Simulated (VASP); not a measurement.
# TiSi18N24 (a cell with a defect) in VASP: further runs

TiSi18N24 (a cell with a defect) is run at these levels: PBE; tasks: single point.

All numbers are computed with VASP 6.6.1; they aren't measurements. Logs are shortened: lines on timing, memory, paths and dates and some standing lists are left out, and cuts for length are marked.

## Step 1: The cell of the first run

The cell holds a defect, 43 atoms: a = 7.663 Å, b = 7.663 Å, c = 8.778 Å, α = 90.00°, β = 90.00°, γ = 120.00°.

## Step 2: Single point, PBE

INCAR

```
SYSTEM = TiSi18N24
  PREC = Accurate
  ENCUT = 520
  EDIFF = 1E-6
  ISMEAR = -1
  SIGMA = 0.01
  LREAL = Auto
  LASPH = .True.
  NELM = 60
  ALGO = Normal
  ISIF = 2
  LWAVE = .False.
  LCHARG = .True.
  GGA = PE
  LELF = .True.
  LVHAR = .True.
  NBANDS = 129
```

KPOINTS

```
Automatic mesh
0
Gamma
  1 1 1
  0.25 0.25 0.25
```

POSCAR

```
TiSi18N24
1.0
    7.6633883300      0.0000000000      0.0000000000
   -3.8316941700      6.6366889800      0.0000000000
    0.0000000000      0.0000000000      8.7784169900
Si N Ti
18 24 1
Direct
    0.2316991363      0.8234951218      0.2489632245
    0.4057828455      0.2305485468      0.0850157837
    0.8237496878      0.5908988672      0.0845364262
    0.1744247298      0.4061713617      0.2486295653
    0.5923859242      0.7665036007      0.2481611437
    0.7664483259      0.1735642582      0.0842254362
    0.2302952486      0.8262767800      0.5812249527
    0.4060875262      0.2286227371      0.4143958990
    0.8221599385      0.5905932931      0.4135438091
    0.1709160693      0.4015600261      0.5808480055
    0.5960615535      0.7673739142      0.5805675449
    0.7679450805      0.1744529544      0.4135642000
    0.2301088057      0.8225273199      0.9195771868
    0.4016261632      0.2294220815      0.7526312554
    0.8265684214      0.5945387846      0.7523330240
    0.1760255128      0.4065237964      0.9197347323
    0.5920929699      0.7683677833      0.9187940160
    0.7678532090      0.1702715019      0.7520592844
    0.3330480432      0.6655297564      0.2470881712
    0.6651218559      0.3315499651      0.0861757878
    0.9688894779      0.6696075428      0.2498437933
    0.2964961398      0.9690666565      0.0838074793
    0.6712374494      0.7002921207      0.0825374325
    0.3269119965      0.2967433017      0.2506753783
    0.0291964239      0.3275087934      0.0833855353
    0.7014125872      0.0279176861      0.2493626132
    0.3329530961      0.6654886214      0.5832381859
    0.6651614229      0.3310974805      0.4155089698
    0.9650196939      0.6745307809      0.5811236816
    0.3059350672      0.9686637447      0.4135690984
    0.6631961891      0.6920330324      0.4124625208
    0.3227747952      0.2891939046      0.5812584440
    0.0291473444      0.3362589398      0.4129738886
    0.7104255236      0.0316269153      0.5807149519
    0.3329903401      0.6659608448      0.9177353968
    0.6648418036      0.3309681991      0.7499700695
    0.9688086419      0.6609331872      0.9199812460
    0.2874073698      0.9652120235      0.7523471496
    0.6757044228      0.7080785335      0.7518374905
    0.3351085039      0.3052424192      0.9208239947
    0.0330224466      0.3227436160      0.7523097852
    0.6918343494      0.0282074391      0.9198012591
   -0.0007787936     -0.0010737282      0.6665339556
```

Potentials or basis: VASP PAW PBE potentials, release 64 (Si, N, Ti_sv).

On the command line:

```console
cat potpaw_PBE.64/Si/POTCAR potpaw_PBE.64/N/POTCAR potpaw_PBE.64/Ti_sv/POTCAR > POTCAR
mpirun -np 1 vasp_std > vasp.out
```

OUTCAR:

```text
SYSTEM = TiSi18N24
   PREC = Accurate
   ENCUT = 520
   EDIFF = 1E-6
   ISMEAR = -1
   LREAL = Auto
   LASPH = .True.
   NELM = 60
   ISIF = 2
   GGA = PE

 ion  position               nearest neighbor table
   1  0.232  0.823  0.249-  19 1.73  30 1.74  22 1.74  21 1.75  13 2.89   7 2.92   4 3.00   5 3.01
                             8 3.06   2 3.07   3 3.08   9 3.09
   2  0.406  0.231  0.085-  40 1.73  20 1.74  22 1.74  24 1.74   8 2.89  14 2.92   6 3.01   3 3.01
                            16 3.07   4 3.07   1 3.07  13 3.08
   3  0.824  0.591  0.085-  20 1.74  37 1.74  21 1.74  23 1.75   9 2.89  15 2.92   6 3.00   2 3.01
                             5 3.07  13 3.07   1 3.08  17 3.09
   4  0.174  0.406  0.249-  33 1.74  19 1.74  25 1.74  24 1.75  16 2.89  10 2.92   1 3.00   5 3.01
                             2 3.07  12 3.07   6 3.08   8 3.09
   5  0.592  0.767  0.248-  31 1.73  19 1.74  26 1.74  23 1.74  17 2.89  11 2.92   1 3.01   4 3.01
                             9 3.07   3 3.07   6 3.07  12 3.08
   6  0.766  0.174  0.084-  20 1.73  42 1.74  26 1.74  25 1.75  12 2.89  18 2.92   3 3.00   2 3.01
                            17 3.06   5 3.07   4 3.08  16 3.09
   7  0.230  0.826  0.581-  30 1.75  27 1.76  38 1.77  29 1.77  43 2.79   1 2.92  13 2.97   8 3.05
                            10 3.05  11 3.05  14 3.08  15 3.08   9 3.09
   8  0.406  0.229  0.414-  28 1.73  24 1.74  30 1.74  32 1.75   2 2.89  14 2.97  12 3.00   9 3.00
                             7 3.05   1 3.06  10 3.09   4 3.09
   9  0.822  0.591  0.414-  28 1.73  21 1.74  31 1.74  29 1.75   3 2.89  15 2.97   8 3.00  12 3.00
                            11 3.06   5 3.07   1 3.09   7 3.09
  10  0.171  0.402  0.581-  33 1.75  32 1.76  41 1.76  27 1.77  43 2.79   4 2.92  16 2.98   7 3.05
                            11 3.06  12 3.06  18 3.08  14 3.08   8 3.09
  11  0.596  0.767  0.581-  31 1.75  34 1.76  27 1.76  39 1.77  43 2.79   5 2.92  17 2.97   7 3.05
                             9 3.06  10 3.06  18 3.08  15 3.08  12 3.08
[... 36 lines left out ...]
  41  0.033  0.323  0.752-  16 1.75  10 1.76  18 1.77
  42  0.692  0.028  0.920-   6 1.74  17 1.74  18 1.75
  43  0.999  0.999  0.667-  14 2.78  10 2.79  18 2.79  11 2.79   7 2.79  15 2.80

  LATTYP: Found a hexagonal cell.
 ALAT       =     7.6633883300
 C/A-ratio  =     1.1455007383

  Lattice vectors:

 A1 = (   7.6633883300,   0.0000000000,   0.0000000000)
 A2 = (  -3.8316941700,   6.6366889800,   0.0000000000)
 A3 = (   0.0000000000,   0.0000000000,   8.7784169900)

Analysis of symmetry for initial positions (statically):
=====================================================================
 Subroutine PRICEL returns:
 Original cell was already a primitive cell.

 Routine SETGRP: Setting up the symmetry group for a
 hexagonal supercell.

 Subroutine GETGRP returns: Found  1 space group operations
 (whereof  1 operations were pure point group operations)
 out of a pool of 24 trial point group operations.

The static configuration has the point symmetry C_1 .

Analysis of symmetry for dynamics (positions and initial velocities):
=====================================================================
 Subroutine PRICEL returns:
 Original cell was already a primitive cell.

 Routine SETGRP: Setting up the symmetry group for a
 hexagonal supercell.

 Subroutine GETGRP returns: Found  1 space group operations
 (whereof  1 operations were pure point group operations)
 out of a pool of 24 trial point group operations.

The dynamic configuration has the point symmetry C_1 .

 Subroutine INISYM returns: Found  1 space group operations
 (whereof  1 operations are pure point group operations),
 and found     1 'primitive' translations

----------------------------------------------------------------------------------------

                                     Primitive cell

  volume of cell :     446.4661

  direct lattice vectors                    reciprocal lattice vectors
     7.663388330  0.000000000  0.000000000     0.130490582  0.075338772  0.000000000
    -3.831694170  6.636688980  0.000000000     0.000000000  0.150677545  0.000000000
     0.000000000  0.000000000  8.778416990     0.000000000  0.000000000  0.113915755

  length of vectors
     7.663388330  7.663388339  8.778416990     0.150677545  0.150677545  0.113915755

  position of ions in fractional coordinates (direct lattice)
     0.231699136  0.823495122  0.248963225
     0.405782845  0.230548547  0.085015784
     0.823749688  0.590898867  0.084536426
     0.174424730  0.406171362  0.248629565
     0.592385924  0.766503601  0.248161144
     0.766448326  0.173564258  0.084225436
[... 35 lines left out ...]
     0.691834349  0.028207439  0.919801259
     0.999221206  0.998926272  0.666533956

  ion indices of the primitive-cell ions
   primitive index   ion index
                 1           1
                 2           2
                 3           3
                 4           4
[... 42 lines left out ...]
   total plane-waves  NPLWV = 252000
   dimension x,y,z NGX =    60 NGY =   60 NGZ =   70
   dimension x,y,z NGXF=   120 NGYF=  120 NGZF=  140
   ions per type =              18  24   1
   NGX,Y,Z   is equivalent  to a cutoff of  13.02, 13.02, 13.26 a.u.
   NGXF,Y,Z  is equivalent  to a cutoff of  26.03, 26.03, 26.51 a.u.
 SYSTEM =  TiSi18N24
   PREC   = accura    normal or accurate (medium, high low for compatibility)
   ISTART =      0    job   : 0-new  1-cont  2-samecut
   ICHARG =      2    charge: 1-file 2-atom 10-const
   ISPIN  =      1    spin polarized calculation?
   LNONCOLLINEAR =      F non collinear calculations
   LSORBIT =      F    spin-orbit coupling
   LASPH  =      T    aspherical Exc in radial PAW
   ENCUT  =  520.0 eV  38.22 Ry    6.18 a.u.  14.25 14.25 16.32*2*pi/ulx,y,z
   NELM   =     60;   NELMIN=  2; NELMDL= -5     # of ELM steps
   EDIFF  = 0.1E-05   stopping-criterion for ELM
   LREAL  =      T    real-space projection
   EDIFFG = 0.1E-04   stopping-criterion for IOM
   NSW    =      0    number of steps for IOM
[... 5 lines left out ...]
   TEBEG  =    0.0;   TEEND  =   0.0 temperature during run
   PSTRESS=    0.0 pullay stress
   NELECT =     204.0000    total number of electrons
   NUPDOWN=      -1.0000    fix difference up-down
   EMIN   =  10.00;   EMAX   =-10.00  energy-range for DOS
   EFERMI =   0.00;   METHOD = LEGACY
   ISMEAR =    -1;   SIGMA  =   0.01  broadening in eV -4-tet -1-fermi 0-gaus
   EFERMI_NEDOS =   21; number of points for ismear=-14 and -15
   IALGO  =     38    algorithm
   IMIX   =      4    mixing-type and parameters
     AMIX     =   0.40;   BMIX     =  1.00
     AMIX_MAG =   1.60;   BMIX_MAG =  1.00
  volume/ion in A,a.u.               =      10.38        70.07
  Fermi-wavevector in a.u.,A,eV,Ry     =   1.260923  2.382800 21.632283  1.589928
  Thomas-Fermi vector in A             =   2.394409
   LORBIT       =      0    0 simple, 1 ext, 2 COOP (PROOUT), +10 PAW based schemes
   GGA     = PE    functional components
   LHFCALC =     F    Hartree Fock is set to
   AEXX    =    0.0000 exact exchange contribution
   IVDW    =     0    specifies the selected vdW correction
   LEPSILON=     F    determine dielectric tensor
   LRPA    =     F    only Hartree local field effects (RPA)
 non-spin polarized calculation
  energy-cutoff  :      520.00
  volume of cell :      446.47
 maximum number of plane-waves:     12026
 NGX is ok and might be reduce to    60
   NGX = 29   NGY = 29   NGZ = 33

 number of electron     203.9999995 magnetization

 Free energy of the ion-electron system (eV)
  ---------------------------------------------------
  ext. energy  EPLUGINS =         0.00000000
  ---------------------------------------------------
  free energy    TOTEN  =      -346.73961254 eV

  energy without entropy =     -346.73961254  energy(sigma->0) =     -346.73961254

 E-fermi :  10.6430     XC(G=0): -10.9793

 val. band max:       10.3953259259   @ k =  -0.2500   0.5000   0.2500
 cond. band min:      10.9134479816   @ k =  -0.2500   0.5000   0.2500
 fundamental gap:      0.5181220556
 Fermi energy:        10.6429794815

 k-point     1 :       0.2500    0.2500    0.2500
  band No.  band energies     occupation
      1     -46.0146      2.00000
      2     -22.5670      2.00000
      3     -22.3676      2.00000
      4     -22.3615      2.00000
      5     -10.6514      2.00000
      6     -10.1883      2.00000
[... 691 lines left out ...]
    113      12.5959      0.00000
    114      12.6201      0.00000
 [bands above 114 left out]

------------------------ aborting loop because EDIFF is reached ----------------------------------------

  FORCE on cell =-STRESS in cart. coord.  units (eV):
  Direction    XX          YY          ZZ          XY          YZ          ZX
  --------------------------------------------------------------------------------------
  -------------------------------------------------------------------------------------
  Total       -0.5071514      0.3098019     16.5767429     -0.4406538     -0.4670896     -0.0511410
  in kB       -1.8199510      1.1117475     59.4868921     -1.5813193     -1.6761861     -0.1835232
  external PRESSURE =      19.5928962 kB  Pullay stress =       0.0000000 kB

 VOLUME and BASIS-vectors are now :
 -----------------------------------------------------------------------------
  energy-cutoff  :      520.00
  volume of cell :      446.47
      direct lattice vectors                 reciprocal lattice vectors
     7.663388330  0.000000000  0.000000000     0.130490582  0.075338772  0.000000000
    -3.831694170  6.636688980  0.000000000     0.000000000  0.150677545  0.000000000
     0.000000000  0.000000000  8.778416990     0.000000000  0.000000000  0.113915755

 POSITION                                       TOTAL-FORCE (eV/Angst)
 -----------------------------------------------------------------------------------
     -1.37978      5.46528      2.18550        -0.087532     -0.060424      0.000706
      2.22628      1.53008      0.74630        -0.018147      0.093826      0.029979
      4.04857      3.92161      0.74210         0.027596     -0.003275     -0.054227
     -0.21964      2.69563      2.18257        -0.032450      0.003231      0.059058
      1.60268      5.08705      2.17846         0.017756     -0.091721     -0.017205
      5.20855      1.15189      0.73937         0.076005      0.057851      0.011619
[... 35 lines left out ...]
      5.19371      0.18720      8.07440        -0.000263      0.067655      0.053265
      3.82984      6.62956      5.85111        -0.003359     -0.001649     -0.004629
 -----------------------------------------------------------------------------------
    total drift:                               -0.003833     -0.003620     -0.016495

  FREE ENERGIE OF THE ION-ELECTRON SYSTEM (eV)
  ---------------------------------------------------
  free  energy   TOTEN  =      -346.7396125391 eV

  energy  without entropy=     -346.7396125391  energy(sigma->0) =     -346.73961254
```

Run time: 15 min. Hardware: 1 thread of Intel Xeon Platinum 8488C (Sapphire Rapids), shared host; peak memory 0.64 GiB.

Results:

* Free energy: -346.7396 eV
* Pressure: 2.0 GPa
* Largest force: 0.169 eV/Å
* Band gap on the k mesh: 0.52 eV

Forces on the atoms (eV/Å):
```
Si  -0.088 -0.060  0.001
Si  -0.018  0.094  0.030
Si   0.028 -0.003 -0.054
Si  -0.032  0.003  0.059
Si   0.018 -0.092 -0.017
Si   0.076  0.058  0.012
Si  -0.096 -0.073  0.011
Si  -0.046  0.098 -0.015
Si   0.021 -0.023  0.071
Si  -0.006  0.047  0.013
Si   0.061 -0.077 -0.026
Si   0.093  0.138 -0.018
Si  -0.097 -0.137  0.014
Si  -0.046  0.080  0.018
Si   0.008 -0.020 -0.021
Si  -0.029  0.018 -0.069
Si   0.042 -0.101  0.017
Si   0.081  0.080 -0.015
N   -0.022  0.008  0.005
N    0.023 -0.011 -0.010
N    0.103  0.098 -0.012
N    0.034 -0.101 -0.028
N   -0.017  0.025  0.063
N    0.021 -0.028 -0.066
N   -0.092 -0.096  0.006
N   -0.030  0.107  0.022
N   -0.052 -0.017  0.001
N    0.047  0.010  0.008
N    0.086  0.063 -0.013
N    0.009 -0.067 -0.059
N   -0.043  0.005  0.051
N    0.036 -0.050  0.001
N   -0.094 -0.099 -0.032
N   -0.066  0.050  0.018
N   -0.047 -0.006 -0.010
N    0.047  0.012  0.003
N    0.098  0.094  0.044
N    0.070 -0.054 -0.007
N   -0.041  0.043  0.005
N    0.044 -0.011 -0.056
N   -0.083 -0.071  0.009
N    0.000  0.068  0.053
Ti  -0.003 -0.002 -0.005
```

Stress tensor (GPa, compression positive):
```
-0.18 -0.16 -0.02
-0.16  0.11 -0.17
-0.02 -0.17  5.95
```

Levels at points of the mesh, in eV from the valence-band top:
```tsv
k point	band 98	band 99	band 100	band 101	band 102	band 103	band 104	band 105	band 106	band 107
(0.25, 0.25, 0.25)	-4.07	-3.88	-3.77	-0.08	-0.03	0.53	1.35	1.48	1.58	1.73
```

Caveat: the k points lie up to 0.95 Å⁻¹ apart.

## Step 3: Single point, PBE

INCAR

```
SYSTEM = TiSi18N24
ALGO = Normal
EDIFF = 1E-6
ENCUT = 520
GGA = PE
ISIF = 2
ISMEAR = -1
LASPH = .TRUE.
LCHARG = .FALSE.
LREAL = Auto
LWAVE = .FALSE.
NBANDS = 129
NELM = 60
PREC = Accurate
SIGMA = 0.01
```

KPOINTS is that of step 2.

POSCAR

```
TiSi18N24
1.0
    7.6633883300      0.0000000000      0.0000000000
   -3.8316941700      6.6366889800      0.0000000000
    0.0000000000      0.0000000000      8.7784169900
Si N Ti
18 24 1
Direct
    0.2300792962      0.8223819161      0.2484402373
    0.4057260219      0.2305622585      0.0827847436
    0.8238304998      0.5907718460      0.0835610795
    0.1757351953      0.4062631243      0.2482607061
    0.5917897000      0.7681514103      0.2488865592
    0.7663204576      0.1732722452      0.0834664155
    0.2303170229      0.8264732635      0.5868256208
    0.4019740864      0.2297888306      0.4152902516
    0.8269417582      0.5952664065      0.4154794656
    0.1710479128      0.4017983980      0.5869920517
    0.5961126354      0.7673056573      0.5871974418
    0.7677017304      0.1705046000      0.4156535289
    0.2316529158      0.8238025040      0.9189865336
    0.4061850526      0.2289341876      0.7535702630
    0.8222760268      0.5908019815      0.7542109252
    0.1741629721      0.4063107384      0.9188984767
    0.5922609073      0.7664986284      0.9196806223
    0.7678993520      0.1746926824      0.7540351532
    0.3326847934      0.6656676263      0.2503832983
    0.6650716042      0.3314202318      0.0819454123
    0.9690247321      0.6607510180      0.2477494521
    0.2964047812      0.9689982489      0.0841616434
    0.6709281106      0.6999101531      0.0851838094
    0.3346092463      0.3047115823      0.2470691473
    0.0292320145      0.3272151229      0.0841896666
    0.6919978473      0.0279989013      0.2479138326
    0.3330144425      0.6656807353      0.5847016616
    0.6650242616      0.3313670426      0.4177671218
    0.9651253679      0.6740064230      0.5867424623
    0.2876183468      0.9654395466      0.4156374668
    0.6752196852      0.7078199708      0.4158224660
    0.3227405522      0.2892232868      0.5866243317
    0.0328854238      0.3230619977      0.4157332699
    0.7102946372      0.0316151624      0.5868783638
    0.3329141569      0.6656709412      0.9204988791
    0.6652898889      0.3314042600      0.7520392353
    0.9687658662      0.6698329564      0.9182772941
    0.3058824240      0.9690564104      0.7545167890
    0.6633966041      0.6923493046      0.7554275455
    0.3270804665      0.2971953343      0.9172755189
    0.0289779436      0.3363160466      0.7547077118
    0.7015478615      0.0280689664      0.9183022416
   -0.0011030513     -0.0015040633      0.5012221457
```

Potentials or basis: VASP PAW PBE potentials, release 64 (Si, N, Ti_sv).

On the command line:

```console
cat potpaw_PBE.64/Si/POTCAR potpaw_PBE.64/N/POTCAR potpaw_PBE.64/Ti_sv/POTCAR > POTCAR
mpirun -np 1 vasp_std > vasp.out
```

Wall time 16 min (1 thread of Intel Xeon Platinum 8488C (Sapphire Rapids), shared host); peak memory 0.65 GiB.

The run converged. Its results:

- Free energy: -346.7393 eV
- Pressure: 1.9 GPa
- Largest force: 0.157 eV/Å
- Band gap on the k mesh: 0.52 eV

Forces on the atoms (eV/Å):
```
Si  -0.093 -0.091 -0.021
Si  -0.022  0.087 -0.003
Si  -0.012 -0.011  0.003
Si  -0.025  0.011  0.012
Si   0.049 -0.107 -0.019
Si   0.089  0.101 -0.001
Si  -0.086 -0.060 -0.017
Si  -0.049  0.050 -0.033
Si   0.014 -0.066  0.009
Si  -0.013  0.064 -0.013
Si   0.048 -0.052  0.031
Si   0.084  0.061  0.013
Si  -0.088 -0.098  0.000
Si  -0.048  0.106  0.017
Si   0.021 -0.013 -0.013
Si   0.011  0.011  0.000
Si   0.021 -0.084  0.001
Si   0.094  0.093  0.021
N   -0.029  0.012 -0.011
N    0.025 -0.016 -0.010
N    0.073  0.093 -0.009
N    0.043 -0.078  0.039
N   -0.022  0.036 -0.033
N    0.038  0.010  0.072
N   -0.120 -0.090  0.047
N   -0.012  0.094 -0.031
N   -0.046 -0.022  0.001
N    0.047  0.023 -0.002
N    0.076  0.103  0.027
N    0.066 -0.065  0.000
N   -0.018  0.041  0.009
N    0.018 -0.040 -0.011
N   -0.076 -0.103 -0.030
N   -0.065  0.066 -0.004
N   -0.024  0.015  0.009
N    0.030 -0.012  0.013
N    0.119  0.090 -0.047
N    0.014 -0.091  0.032
N   -0.037 -0.011 -0.074
N    0.024 -0.037  0.034
N   -0.077 -0.093  0.011
N   -0.043  0.080 -0.040
Ti   0.003 -0.006  0.022
```

Stress tensor (GPa, compression positive):
```
-0.17 -0.12  0.00
-0.12  0.07  0.15
 0.00  0.15  5.94
```

Levels at points of the mesh, in eV from the valence-band top:
```tsv
k point	band 100	band 101	band 102	band 103	band 104	band 105
(0.25, 0.25, 0.25)	-3.77	-0.09	0.00	0.52	1.34	1.44
```

Caveat: the k points lie up to 0.95 Å⁻¹ apart.
